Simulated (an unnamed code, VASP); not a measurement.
# Te2W in two plane-wave programs, part 2 of 2

Aim: how closely do two programs agree when they are given the same cell, functional and k mesh? Of the first pair: The structure shown is the start of the unnamed-code relaxation below; VASP solves that cell, so the two are compared at the walk's first step.

VASP 6.6.1 and the unnamed code.

So far: Set-up; the unnamed code: relaxation, revPBE; VASP: single point, revPBE, start cell, pair 1.

## (3) VASP: single point, revPBE, start cell, pair 1 (continued)

Level of this step: revPBE, no spin polarisation; plane waves and PAW (W, Te) (VASP).

Numbers of over 12 decimals in the logs are rounded to 6 here.

OUTCAR, selected parts (step 3):

```text
ion  position               nearest neighbor table
   1  0.000  0.667  0.315-   3 2.76   3 2.76   3 2.76   2 2.76   2 2.76   2 2.76
   2  0.000  0.000  0.374-   1 2.76   1 2.76   1 2.76   3 3.67
   3  0.000  0.000  0.256-   1 2.76   1 2.76   1 2.76   2 3.67

  LATTYP: Found a hexagonal cell.
 ALAT       =     3.5771093856
 C/A-ratio  =     8.7028674956

 Subroutine GETGRP returns: Found 12 space group operations
 (whereof  6 operations were pure point group operations)

The static configuration has the point symmetry C_3v.
 The point group associated with its full space group is D_3h.

 Found     19 irreducible k-points:

   k-points           NKPTS =     19   k-points in BZ     NKDIM =     19   number of bands    NBANDS=     15

   dimension x,y,z NGX =    28 NGY =   48 NGZ =  240
   dimension x,y,z NGXF=    56 NGYF=   96 NGZF=  480

   ENCUT  =  520.0 eV  38.22 Ry    6.18 a.u.   6.65 11.52 57.88*2*pi/ulx,y,z

   NELECT =      18.0000    total number of electrons

 k-points in reciprocal lattice and weights: Automatic mesh
   0.00000000  0.00000000  0.00000000       0.007
   0.08333333  0.00000000  0.00000000       0.042
   0.16666667  0.00000000  0.00000000       0.042
   0.25000000  0.00000000  0.00000000       0.042
   0.33333333  0.00000000  0.00000000       0.014
   0.41666667 -0.00000000  0.00000000       0.042
   0.50000000  0.00000000  0.00000000       0.021
   0.00000000  0.08333333  0.00000000       0.042
   0.16666667  0.08333333  0.00000000       0.083
[...]
0.33333333  0.25000000  0.00000000       0.083
   0.00000000  0.33333333  0.00000000       0.042

 dipolmoment           0.000000      0.000000     -0.000006 electrons x Angstroem

 average (electrostatic) potential at core
       1 -47.8311       2 -96.3522       3 -96.3522

 E-fermi :  -1.4702

 k-point     1 :       0.0000    0.0000    0.0000
  band No.  band energies     occupation
    ...
      5      -3.7569      2.00000
      6      -3.7569      2.00000
      7      -2.8921      2.00000
      8      -2.8921      2.00000
      9      -2.5180      2.00000
     10       0.9576      0.00000
     11       0.9576      0.00000
     12       1.1912      0.00000
     13       1.1912      0.00000
     14       1.8016      0.00000
    ...

 k-point     2 :       0.0833    0.0000    0.0000
  band No.  band energies     occupation
    ...
      5      -4.3208      2.00000
      6      -3.5472      2.00000
      7      -3.3967      2.00000
      8      -2.8719      2.00000
      9      -2.5759      2.00000
     10       0.1080      0.00000
     11       0.2478      0.00000
     12       0.6210      0.00000
     13       1.2448      0.00000
     14       2.2692      0.00000
    ...

 k-point     3 :       0.1667    0.0000    0.0000
  band No.  band energies     occupation
    ...
      5      -5.1100      2.00000
      6      -4.5950      2.00000
      7      -3.6773      2.00000
      8      -3.0953      2.00000
      9      -2.6181      2.00000
     10      -0.6869      0.00000
     11      -0.1101      0.00000
     12       0.0854      0.00000
     13       1.5615      0.00000
     14       3.1475      0.00000
    ...

  Total       -0.4688683     -0.4688685     -1.1748896     -0.0000001      0.0000000      0.0000000
  in kB       -2.1775682     -2.1775692     -5.4565479     -0.0000004      0.0000000      0.0000000
  external PRESSURE =      -3.2705618 kB  Pullay stress =       0.0000000 kB

  energy-cutoff  :      520.00
  volume of cell :      344.98
      direct lattice vectors                 reciprocal lattice vectors
     3.577109000  0.000000000  0.000000000     0.279555362 -0.484204020  0.000000000
     5.365664000  3.097868000  0.000000000     0.000000000  0.322802650  0.000000000
     0.000000000  0.000000000 31.131109000     0.000000000  0.000000000  0.032122209

 POSITION                                       TOTAL-FORCE (eV/Angst)
 -----------------------------------------------------------------------------------
      3.57711      2.06525      9.80259         0.000000      0.000000      0.000000
      0.00000      0.00000     11.63537        -0.000000     -0.000000     -0.316882
      0.00000      0.00000      7.96982        -0.000000     -0.000000      0.316882
 -----------------------------------------------------------------------------------
    total drift:                               -0.000007     -0.000010     -0.000634

  FREE ENERGIE OF THE ION-ELECTRON SYSTEM (eV)
  ---------------------------------------------------
  free  energy   TOTEN  =       -18.4620134519 eV

  energy  without entropy=      -18.4620123526  energy(sigma->0) =      -18.46201290

 vacuum level on the upper side and lower side of the slab         2.567         2.567

 total charge
# of ion       s       p       d       tot
------------------------------------------
    1        0.499   0.492   4.051   5.042
    2        1.378   1.980   0.060   3.419
    3        1.378   1.980   0.060   3.419
--------------------------------------------------
tot          3.256   4.452   4.171  11.879

[... 3 further parts left out ...]
```

This run has no spin polarisation, so a moment on W, if there is one, isn't seen. The data set W keeps the semicore shell frozen, which is cheaper and a little less accurate.

## (4) Differences

Known differences besides the potentials themselves: the unnamed code cuts the interaction across the vacuum, VASP repeats the sheet with a dipole correction (LDIPOL); the data sets hold 46 valence electrons in the unnamed code (on its default PAW (the set named soft_2) files) and 18 in VASP; the cutoff is 420 eV in the unnamed code and 520 eV in VASP; the unnamed code makes its cores anew for this functional, VASP keeps those of its PBE data sets. Total energies have different zeros and are not compared.

Forces (eV/Å; atoms numbered as in POSCAR):

```csv
atom,"unnamed code x, y, z","VASP x, y, z"
W1,"0.000, 0.000, 0.000","0.000, 0.000, 0.000"
Te2,"0.000, 0.000, -0.235","0.000, 0.000, -0.317"
Te3,"0.000, 0.000, 0.235","0.000, 0.000, 0.317"
```

The forces differ by 39 meV/Å r.m.s., which is 25.8 % of the r.m.s. force of 0.149 eV/Å (both taken over all components). Where the cell holds vacuum, a pressure given here is an average over it and none of the material.

## (5) the unnamed code: relaxation, revPBE

This run makes the geometry at which the two programs are then compared.

The structure compared here is the end of the unnamed-code relaxation.

This is the run of step 2 again, met here at its other cell.

## (6) VASP: single point, revPBE, relaxed cell, pair 2

The same cell, functional, mesh and smearing now go to VASP, with its own data sets.

Contents of INCAR:

```
SYSTEM = Te2W
PREC = Accurate
ENCUT = 520
EDIFF = 1E-06
NELM = 120
ISMEAR = -1
SIGMA = 0.05
LREAL = .FALSE.
ALGO = Normal
GGA = RE
NBANDS = 15
LASPH = .TRUE.
LORBIT = 11
LWAVE = .FALSE.
LCHARG = .FALSE.
ISIF = 2
LDIPOL = .TRUE.
IDIPOL = 3
DIPOL = 0.5 0.5 0.315
LVHAR = .TRUE.
GGA_COMPAT = .FALSE.
EFERMI = MIDGAP
NELMDL = -8
```

Contents of POSCAR:

```
Te2W
1.0
    3.5826207887      0.0000000058      0.0000000000
    5.3739311781      3.1026406238      0.0000000000
    0.0000000000      0.0000000000     31.1311094053
W Te
1 2
Direct
    0.0000000000      0.6666666667      0.3148809852
    0.0000000000      0.0000000000      0.3731651154
    0.0000000000      0.0000000000      0.2565968550
```

Contents of KPOINTS:

```
Automatic mesh
0
Gamma
12 12 1
0 0 0
```

The projector-augmented-wave data sets are W and Te (PBE family, release 64).

Started as:

```sh
$ mpirun -np 1 vasp_std
```

Log:

```text
[banner, memory and clock lines left out]
running    1 mpi-ranks, on    1 nodes
[...]
[... a notice as in an earlier step ...]

 LDA part: xc-table for (Slater+PW92), standard interpolation
 POSCAR, INCAR and KPOINTS ok, starting setup
[...]
entering main loop
       N       E                     dE             d eps       ncg     rms          rms(c)
DAV:   1     0.117750403971E+03    0.11775E+03   -0.51191E+03   570   0.812E+02
DAV:   2    -0.485251778566E+01   -0.12260E+03   -0.11440E+03   979   0.133E+02
DAV:   3    -0.187994495238E+02   -0.13947E+02   -0.13753E+02   815   0.555E+01
DAV:   4    -0.192083910805E+02   -0.40894E+00   -0.40654E+00   751   0.126E+01
[...]
DAV:  24    -0.184685365153E+02   -0.51605E-05   -0.15010E-07   502   0.143E-03    0.123E-03
DAV:  25    -0.184685381781E+02   -0.16628E-05   -0.32534E-08   537   0.778E-04    0.724E-04
DAV:  26    -0.184685391626E+02   -0.98448E-06   -0.23466E-08   509   0.484E-04
   1 F= -.18468539E+02 E0= -.18468538E+02  d E =-.154816E-05
```

Parts of OUTCAR (step 6):

```text
  Total       -0.2692450     -0.2692450     -0.3596250     -0.0000000      0.0000000      0.0000000
  in kB       -1.2466121     -1.2466121     -1.6650738     -0.0000000      0.0000000      0.0000000
  external PRESSURE =      -1.3860993 kB  Pullay stress =       0.0000000 kB

 POSITION                                       TOTAL-FORCE (eV/Angst)
 -----------------------------------------------------------------------------------
      3.58262      2.06843      9.80259        -0.000000     -0.000000      0.000000
      0.00000      0.00000     11.61704         0.000000      0.000000     -0.095530
      0.00000      0.00000      7.98814         0.000000      0.000000      0.095530
 -----------------------------------------------------------------------------------
    total drift:                                0.000000      0.000000      0.000015

  FREE ENERGIE OF THE ION-ELECTRON SYSTEM (eV)
  ---------------------------------------------------
  free  energy   TOTEN  =       -18.4685391626 eV

  energy  without entropy=      -18.4685376144  energy(sigma->0) =      -18.46853839

[... 1 part as in an earlier step ...]

[... 2 further parts left out ...]
[key lines of the parts left out:]
E-fermi :  -1.5300
```

## (7) Comparison

What differs besides the data sets and the points named for the pairs above, as far as they apply: the data sets hold 46 valence electrons in the unnamed code (on its default PAW (the set named soft_2) files) and 18 in VASP. Total energies have different zeros and are not compared.

Both answers:

```csv
quantity,unnamed code,VASP,difference
gap on the k mesh (eV),1.011,1.002,+0.009
```

Forces (eV/Å; atoms numbered as in POSCAR):

```csv
atom,"unnamed code x, y, z","VASP x, y, z"
W1,"0.000, 0.000, 0.000","0.000, 0.000, 0.000"
Te2,"0.000, 0.000, -0.015","0.000, 0.000, -0.096"
Te3,"0.000, 0.000, 0.015","0.000, 0.000, 0.096"
```

The forces differ by 38 meV/Å r.m.s., where the r.m.s. force is 0.007 eV/Å in the unnamed code and 0.045 eV/Å in VASP: the atoms lie near their places of rest in the unnamed code, so a percentage would say little (all taken over all components). A gap on the mesh is an upper bound, since the band edges may lie between its points; neither run holds spin-orbit coupling, which can move the band edges of a compound of W. Where the cell holds vacuum, a pressure given here is an average over it and none of the material.

## (8) What came out

```json
{
  "r.m.s. force difference (single point, revPBE, start cell, pair 1)": "39 meV/Å",
  "r.m.s. force difference (single point, revPBE, relaxed cell, pair 2)": "38 meV/Å"
}
```

In words: The r.m.s. force difference is 39 meV/Å (single point, revPBE, start cell, pair 1), beyond the 12 meV/Å picked in this series as the mark of a large difference. The data sets hold unlike numbers of valence electrons (46 in the unnamed code and 18 in VASP), so part of the differences may come from the potentials. What causes the difference of the single point, revPBE, start cell, pair 1 pair stays open here. What causes the difference of the single point, revPBE, relaxed cell, pair 2 pair stays open here. How closely two codes agree says nothing of how well the functional describes the real material.

[Lines on the potential files, build, host, timing and source positions are cut from VASP's logs without a mark.]

[Logs are printed without paths, hosts, clocks, repeated set-up lines and the standing remarks that a program may print on its own settings, such as how far it seeks lower states.]

[Hosts, paths, dates, database ids (printed as entryN), source tags and the programs' standing remarks are cut or masked in the printed files.]

[VASP runs that did not converge can be left out without a line of their own.]
